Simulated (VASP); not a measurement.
# LaSi3Ru: pressure against volume, fitted and tested on a withheld row

System: LaSi3Ru, 1 La, 3 Si and 1 Ru in the cell, space group I4mm. From the study “LaSi3Ru with r2SCAN: from relaxation to properties”.

Method: r2SCAN; plane waves and PAW (La, Si, Ru_pv) (VASP 6.6.1). Settings shared by all rows: PAW datasets (La, Si, Ru_pv), PAW release PBE 64, 6×6×6 k-mesh, ENCUT 400 eV, ISMEAR 0, SIGMA 0.05 eV. Spin-orbit coupling is left out, and with elements this heavy it would split and shift bands near the Fermi level. The k-sampling is coarse for a metal, so the Fermi level, pressures and the shape of the cell carry errors. With an odd electron count and no spin the cell is a metal by construction. Modes at Γ alone can't show that the crystal is stable at other wave vectors. No search among competing phases was made, and a listed structure need not be the one stable at ambient conditions. All values are for a static lattice at zero temperature.

Each row is one run; the cell is scaled evenly and the fractional positions agree within 0.0002.

Results; the value marked ? is withheld:

```
volume (Å³/atom)  pressure (GPa)
           17.03            9.22
          17.392            5.80
          17.754            2.73
          18.117               ?
          18.479           -2.53
          18.841           -4.76
          19.204           -6.80
```

What pressure should the row at volume = 18.117 Å³/atom hold? Fit a suitable law to the other rows.

**Law.** The bulk modulus is B = −dP/d ln V, and it changes with volume, so the pressure is fitted as a parabola in u = ln(V/18.117). In symbols, P = c0 + c1 u + c2 u², with pressure in GPa.

**Fit.** Least squares on 6 rows gives c0 = -0.042039, c1 = -132.016 and c2 = 281.207.

```
volume (Å³/atom)          u  computed     fit  computed − fit
           17.03  -0.061874      9.22   9.203           0.017
          17.392   -0.04084      5.80   5.819          -0.019
          17.754   -0.02024      2.73   2.745          -0.015
          18.479   0.019784     -2.53  -2.544           0.014
          18.841   0.039185     -4.76  -4.783           0.023
          19.204   0.058268     -6.80  -6.780          -0.020
```

At V = 18.117, where u = 0, the slope gives B = −dP/d ln V = 132 GPa. The fit crosses zero pressure at u = -3.2e-4, V = 18.11 Å³/atom.

Shape and fractional positions are held, so this modulus can lie above that of a cell free to relax.

**Prediction.** At volume = 18.117 Å³/atom, u = 0, so the law predicts -0.042 GPa. The computed value is -0.05 GPa, 0.008 below the prediction. The row lies between fitted rows, so this is an interpolation. The miss is smaller than the rms residual of the fit, 0.018.

Measured cost of this study's runs, whether or not they are used above (VASP, SCF, r2SCAN, LaSi3Ru, 5 atoms, k-mesh 6×6×6, cutoff 400 eV): 7 runs, 39 to 52 s each, on 4 MPI ranks of Intel Xeon Platinum 8488C (Sapphire Rapids), shared host.

[Lines on the potential files, build, host, timing and source positions are cut from VASP's logs without a mark.]

[Logs are printed without paths, hosts, clocks, repeated set-up lines and the standing remarks that a program may print on its own settings, such as how far it seeks lower states.]

[Hosts, paths, dates, database ids (printed as entryN), source tags and the programs' standing remarks are cut or masked in the printed files.]

[A measured line is paired with the nearest computed mode of its activity, which favours agreement.]

[In band tables of VASP the shares of atoms and orbitals are scaled to a sum of 1 inside the atoms' spheres.]
